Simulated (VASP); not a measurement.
# MnFe3 (P4/mmm) in VASP: single point with LDA

Aim: the single point of MnFe3 with LDA.

Program: VASP 6.6.1. These are calculated values, not measurements. Logs are shortened: lines on timing, memory, paths and dates and some standing lists are left out, and cuts for length are marked.

### Step 1. The cell of the first run

Symmetry: P4/mmm, No. 123, tetragonal system. Conventional cell: a = 2.832 Å, b = 2.832 Å, c = 5.739 Å, α = 90.00°, β = 90.00°, γ = 90.00°. Within 3.2 Å of Mn (site symmetry 4/mmm) lie 10 Fe at 2.45 to 2.87 Å and 4 Mn at 2.83 Å. Within 3.2 Å of Fe (site symmetry 4mm) lie 4 Mn at 2.45 Å and 10 Fe at 2.47 to 2.90 Å. Fe (site symmetry 4/mmm) has 12 Fe at 2.47 to 2.83 Å and 2 Mn at 2.87 Å within 3.3 Å.

### Step 2. Single point, LDA, collinear spin, ferromagnetic start

The input, INCAR:

```
PREC = Accurate
ENCUT = 520
EDIFF = 1E-6
ISMEAR = -1
SIGMA = 0.1
LREAL = False
LASPH = True
NELM = 150
ALGO = Normal
ISIF = 2
LWAVE = False
LCHARG = False
ISPIN = 2
MAGMOM = 1.8718 1.4974 1.4974 1.4974
LORBIT = 11
NUPDOWN = 6.364
LMAXMIX = 4
GGA = CA
NBANDS = 30
```

The input, KPOINTS:

```
regular mesh
0
Gamma
  8 8 4
```

The input, POSCAR:

```
MnFe3
1.0
    2.8316030800      0.0000000000      0.0000000000
    0.0000000000      2.8316030800      0.0000000000
    0.0000000000      0.0000000000      5.7385478500
Mn Fe
1 3
Direct
    0.5000000000      0.5000000000      0.5000000000
    0.0000000000      0.0000000000      0.7474227400
    0.0000000000      0.0000000000      0.2525772600
    0.5000000000      0.5000000000      0.0000000000
```

Potentials or basis: VASP PAW LDA potentials, release 64 (Mn_pv, Fe).

Started as:

```
$ cat potpaw_LDA.64/Mn_pv/POTCAR potpaw_LDA.64/Fe/POTCAR > POTCAR
$ mpirun -np 1 vasp_std > vasp.out
```

OUTCAR:

```text
PREC = Accurate
   ENCUT = 520
   EDIFF = 1E-6
   ISMEAR = -1
   LREAL = False
   LASPH = True
   NELM = 150
   ISIF = 2
   ISPIN = 2
   LORBIT = 11
   NUPDOWN = 6.364
   GGA = CA

 ion  position               nearest neighbor table
   1  0.500  0.500  0.500-   2 2.45   3 2.45   2 2.45   3 2.45   2 2.45   3 2.45   2 2.45   3 2.45
                             4 2.87   4 2.87
   2  0.000  0.000  0.747-   1 2.45   1 2.45   1 2.45   1 2.45   4 2.47   4 2.47   4 2.47   4 2.47
                             3 2.84   3 2.90
   3  0.000  0.000  0.253-   1 2.45   1 2.45   1 2.45   1 2.45   4 2.47   4 2.47   4 2.47   4 2.47
                             2 2.84   2 2.90
   4  0.500  0.500  0.000-   2 2.47   3 2.47   2 2.47   3 2.47   2 2.47   3 2.47   2 2.47   3 2.47
                             1 2.87   1 2.87

  LATTYP: Found a simple tetragonal cell.
 ALAT       =     2.8316030800
 C/A-ratio  =     2.0266074333

  Lattice vectors:

 A1 = (   2.8316030800,   0.0000000000,   0.0000000000)
 A2 = (   0.0000000000,   2.8316030800,   0.0000000000)
 A3 = (   0.0000000000,   0.0000000000,   5.7385478500)

Analysis of symmetry for initial positions (statically):
=====================================================================
 Subroutine PRICEL returns:
 Original cell was already a primitive cell.

 Routine SETGRP: Setting up the symmetry group for a
 simple tetragonal supercell.

 Subroutine GETGRP returns: Found 16 space group operations
 (whereof 16 operations were pure point group operations)
 out of a pool of 16 trial point group operations.

The static configuration has the point symmetry D_4h.

Analysis of symmetry for dynamics (positions and initial velocities):
=====================================================================
 Subroutine PRICEL returns:
 Original cell was already a primitive cell.

 Routine SETGRP: Setting up the symmetry group for a
 simple tetragonal supercell.

 Subroutine GETGRP returns: Found 16 space group operations
 (whereof 16 operations were pure point group operations)
 out of a pool of 16 trial point group operations.

The dynamic configuration has the point symmetry D_4h.

Analysis of structural, dynamic, and magnetic symmetry:
=====================================================================
 Subroutine PRICEL returns:
 Original cell was already a primitive cell.

 Routine SETGRP: Setting up the symmetry group for a
 simple tetragonal supercell.

 Subroutine GETGRP returns: Found 16 space group operations
 (whereof 16 operations were pure point group operations)
 out of a pool of 16 trial point group operations.

The overall configuration has the point symmetry D_4h.

 Subroutine INISYM returns: Found 16 space group operations
 (whereof 16 operations are pure point group operations),
 and found     1 'primitive' translations

----------------------------------------------------------------------------------------

                                     Primitive cell

  volume of cell :      46.0115

  direct lattice vectors                    reciprocal lattice vectors
     2.831603080  0.000000000  0.000000000     0.353156841  0.000000000  0.000000000
     0.000000000  2.831603080  0.000000000     0.000000000  0.353156841  0.000000000
     0.000000000  0.000000000  5.738547850     0.000000000  0.000000000  0.174260114

  length of vectors
     2.831603080  2.831603080  5.738547850     0.353156841  0.353156841  0.174260114

  position of ions in fractional coordinates (direct lattice)
     0.500000000  0.500000000  0.500000000
     0.000000000  0.000000000  0.747422740
     0.000000000  0.000000000  0.252577260
     0.500000000  0.500000000  0.000000000

  ion indices of the primitive-cell ions
   primitive index   ion index
                 1           1
                 2           2
                 3           3
                 4           4

----------------------------------------------------------------------------------------

 KPOINTS: regular mesh

Automatic generation of k-mesh.
 Grid dimensions read from file:
 generate k-points for:    8    8    4

 Generating k-lattice:

  Cartesian coordinates                     Fractional coordinates (reciprocal lattice)
     0.044144605  0.000000000  0.000000000     0.125000000  0.000000000  0.000000000
     0.000000000  0.044144605  0.000000000     0.000000000  0.125000000  0.000000000
     0.000000000  0.000000000  0.043565028     0.000000000  0.000000000  0.250000000

  Length of vectors
     0.044144605  0.044144605  0.043565028

  Shift w.r.t. Gamma in fractional coordinates (k-lattice)
     0.000000000  0.000000000  0.000000000

 Subroutine IBZKPT returns following result:
 ===========================================

 Found     45 irreducible k-points:

 Following reciprocal coordinates:
            Coordinates               Weight
  0.000000  0.000000  0.000000      1.000000
  0.125000  0.000000  0.000000      4.000000
  0.250000  0.000000  0.000000      4.000000
  0.375000  0.000000  0.000000      4.000000
  0.500000  0.000000  0.000000      2.000000
  0.125000  0.125000  0.000000      4.000000
[... 16 lines left out ...]
  0.375000  0.125000  0.250000     16.000000
  0.500000  0.125000  0.250000      8.000000
 [... further k-points ...]
   k-points           NKPTS =     45   k-points in BZ     NKDIM =     45   number of bands    NBANDS=     30
   number of dos      NEDOS =    301   number of ions     NIONS =      4
   total plane-waves  NPLWV =  27648
   dimension x,y,z NGX =    24 NGY =   24 NGZ =   48
   dimension x,y,z NGXF=    48 NGYF=   48 NGZF=   96
   ions per type =               1   3
   NGX,Y,Z   is equivalent  to a cutoff of  14.09, 14.09, 13.91 a.u.
   NGXF,Y,Z  is equivalent  to a cutoff of  28.18, 28.18, 27.81 a.u.
 SYSTEM =  unknown system
   PREC   = accura    normal or accurate (medium, high low for compatibility)
   ISTART =      0    job   : 0-new  1-cont  2-samecut
   ICHARG =      2    charge: 1-file 2-atom 10-const
   ISPIN  =      2    spin polarized calculation?
   LNONCOLLINEAR =      F non collinear calculations
   LSORBIT =      F    spin-orbit coupling
   LASPH  =      T    aspherical Exc in radial PAW
   ENCUT  =  520.0 eV  38.22 Ry    6.18 a.u.   5.26  5.26 10.67*2*pi/ulx,y,z
   NELM   =    150;   NELMIN=  2; NELMDL= -5     # of ELM steps
   EDIFF  = 0.1E-05   stopping-criterion for ELM
   LREAL  =      F    real-space projection
   EDIFFG = 0.1E-04   stopping-criterion for IOM
   NSW    =      0    number of steps for IOM
   IBRION =     -1    ionic relax: 0-MD 1-quasi-New 2-CG
   NFREE  =      0    steps in history (QN), initial steepest desc. (CG)
   ISIF   =      2    stress and relaxation
   ISYM   =      2    0-nonsym 1-usesym 2-fastsym
   POTIM  = 0.5000    time-step for ionic-motion
   TEBEG  =    0.0;   TEEND  =   0.0 temperature during run
   PSTRESS=    0.0 pullay stress
   NELECT =      37.0000    total number of electrons
   NUPDOWN=       6.3640    fix difference up-down
   EMIN   =  10.00;   EMAX   =-10.00  energy-range for DOS
   EFERMI =   0.00;   METHOD = LEGACY
   ISMEAR =    -1;   SIGMA  =   0.10  broadening in eV -4-tet -1-fermi 0-gaus
   EFERMI_NEDOS =   21; number of points for ismear=-14 and -15
   IALGO  =     38    algorithm
   IMIX   =      4    mixing-type and parameters
     AMIX     =   0.40;   BMIX     =  1.00
     AMIX_MAG =   1.60;   BMIX_MAG =  1.00
  volume/ion in A,a.u.               =      11.50        77.63
  Fermi-wavevector in a.u.,A,eV,Ry     =   1.522369  2.876860 31.532946  2.317606
  Thomas-Fermi vector in A             =   2.630957
   LORBIT       =     11    0 simple, 1 ext, 2 COOP (PROOUT), +10 PAW based schemes
   GGA     = CA    functional components
   LHFCALC =     F    Hartree Fock is set to
   AEXX    =    0.0000 exact exchange contribution
   IVDW    =     0    specifies the selected vdW correction
   LEPSILON=     F    determine dielectric tensor
   LRPA    =     F    only Hartree local field effects (RPA)
 spin polarized calculation
  energy-cutoff  :      520.00
  volume of cell :       46.01
 maximum number of plane-waves:      1270
 NGX is ok and might be reduce to    24
   NGX = 11   NGY = 11   NGZ = 21

 number of electron      37.0000018 magnetization       6.3640010

 Free energy of the ion-electron system (eV)
  ---------------------------------------------------
  ext. energy  EPLUGINS =         0.00000000
  ---------------------------------------------------
  free energy    TOTEN  =       -37.27842754 eV

  energy without entropy =      -37.09448811  energy(sigma->0) =      -37.18645782

 E-fermi :   6.7207     XC(G=0): -13.5048

 val. band max:        6.7207108018   @ k =   0.1250   0.1250   0.0000
 cond. band min:       6.5835221077   @ k =   0.3750   0.3750   0.2500
 fundamental gap:     -0.1371886941
 Fermi energy:         6.5427577955

 spin component 1

 k-point     1 :       0.0000    0.0000    0.0000
  band No.  band energies     occupation
      1     -41.3213      1.00000
      2     -41.2599      1.00000
      3     -41.2599      1.00000
      4      -1.8211      1.00000
      5       1.8645      1.00000
      6       1.9102      1.00000
[... 781 lines left out ...]
     29      15.1130      0.00000
     30      20.2139      0.00000

 [... further k-points ...]

 spin component 2

 k-point     1 :       0.0000    0.0000    0.0000
  band No.  band energies     occupation
      1     -40.7505      1.00000
      2     -40.6938      1.00000
      3     -40.6938      1.00000
      4      -1.5504      1.00000
      5       2.4392      1.00000
      6       2.4810      1.00000
[... 781 lines left out ...]
     29      15.9584      0.00000
     30      20.9025      0.00000

 [... further k-points ...]

------------------------ aborting loop because EDIFF is reached ----------------------------------------

  FORCE on cell =-STRESS in cart. coord.  units (eV):
  Direction    XX          YY          ZZ          XY          YZ          ZX
  --------------------------------------------------------------------------------------
  -------------------------------------------------------------------------------------
  Total       -7.0304461     -7.0304461     -6.8997661      0.0000000     -0.0000000     -0.0000000
  in kB     -244.8086192   -244.8086192   -240.2581835      0.0000000     -0.0000000     -0.0000000
  external PRESSURE =    -243.2918073 kB  Pullay stress =       0.0000000 kB

 VOLUME and BASIS-vectors are now :
 -----------------------------------------------------------------------------
  energy-cutoff  :      520.00
  volume of cell :       46.01
      direct lattice vectors                 reciprocal lattice vectors
     2.831603080  0.000000000  0.000000000     0.353156841  0.000000000  0.000000000
     0.000000000  2.831603080  0.000000000     0.000000000  0.353156841  0.000000000
     0.000000000  0.000000000  5.738547850     0.000000000  0.000000000  0.174260114

 POSITION                                       TOTAL-FORCE (eV/Angst)
 -----------------------------------------------------------------------------------
      1.41580      1.41580      2.86927        -0.000000      0.000000      0.000000
      0.00000      0.00000      4.28912         0.000000     -0.000000      0.033445
      0.00000      0.00000      1.44943        -0.000000     -0.000000     -0.033445
      1.41580      1.41580      0.00000        -0.000000      0.000000      0.000000
 -----------------------------------------------------------------------------------
    total drift:                                0.000000      0.000000     -0.000000

  FREE ENERGIE OF THE ION-ELECTRON SYSTEM (eV)
  ---------------------------------------------------
  free  energy   TOTEN  =       -37.2784275409 eV

  energy  without entropy=      -37.0944881080  energy(sigma->0) =      -37.18645782

 total charge

# of ion       s       p       d       tot
------------------------------------------
    1        0.382   6.347   5.095  11.824
    2        0.492   0.536   6.257   7.286
    3        0.492   0.536   6.257   7.286
    4        0.480   0.520   6.236   7.235
--------------------------------------------------
tot          1.847   7.939  23.846  33.632

 magnetization (x)

# of ion       s       p       d       tot
------------------------------------------
    1       -0.011  -0.027   0.550   0.512
    2       -0.004  -0.030   1.846   1.812
    3       -0.004  -0.030   1.846   1.812
    4       -0.007  -0.038   2.227   2.182
--------------------------------------------------
tot         -0.027  -0.125   6.469   6.318
```

Run time: 2.5 min. Hardware: 1 thread of Intel Xeon Platinum 8375C at 2.90GHz (Ice Lake), shared host; peak memory 0.22 GiB.

What came out:

```yaml
Free_energy: -37.2784 eV
Pressure: -24.3 GPa
Largest_force: 0.033 eV/Å
Net_moment: 6.36 μB per cell
Site_moments: Mn +0.51; Fe +1.81, +2.18 (each value once) μB
Valence_electrons_inside_the_program's_atomic_spheres: Mn 11.82; Fe 7.29, 7.24 (each value once)
```

Forces in eV/Å, atoms in the order of the input:
```
Mn   0.000  0.000  0.000
Fe   0.000  0.000  0.033
Fe   0.000  0.000 -0.033
Fe   0.000  0.000  0.000
```

Caveat: the cell stands under tension; the total moment is fixed, so each spin has its own Fermi level.
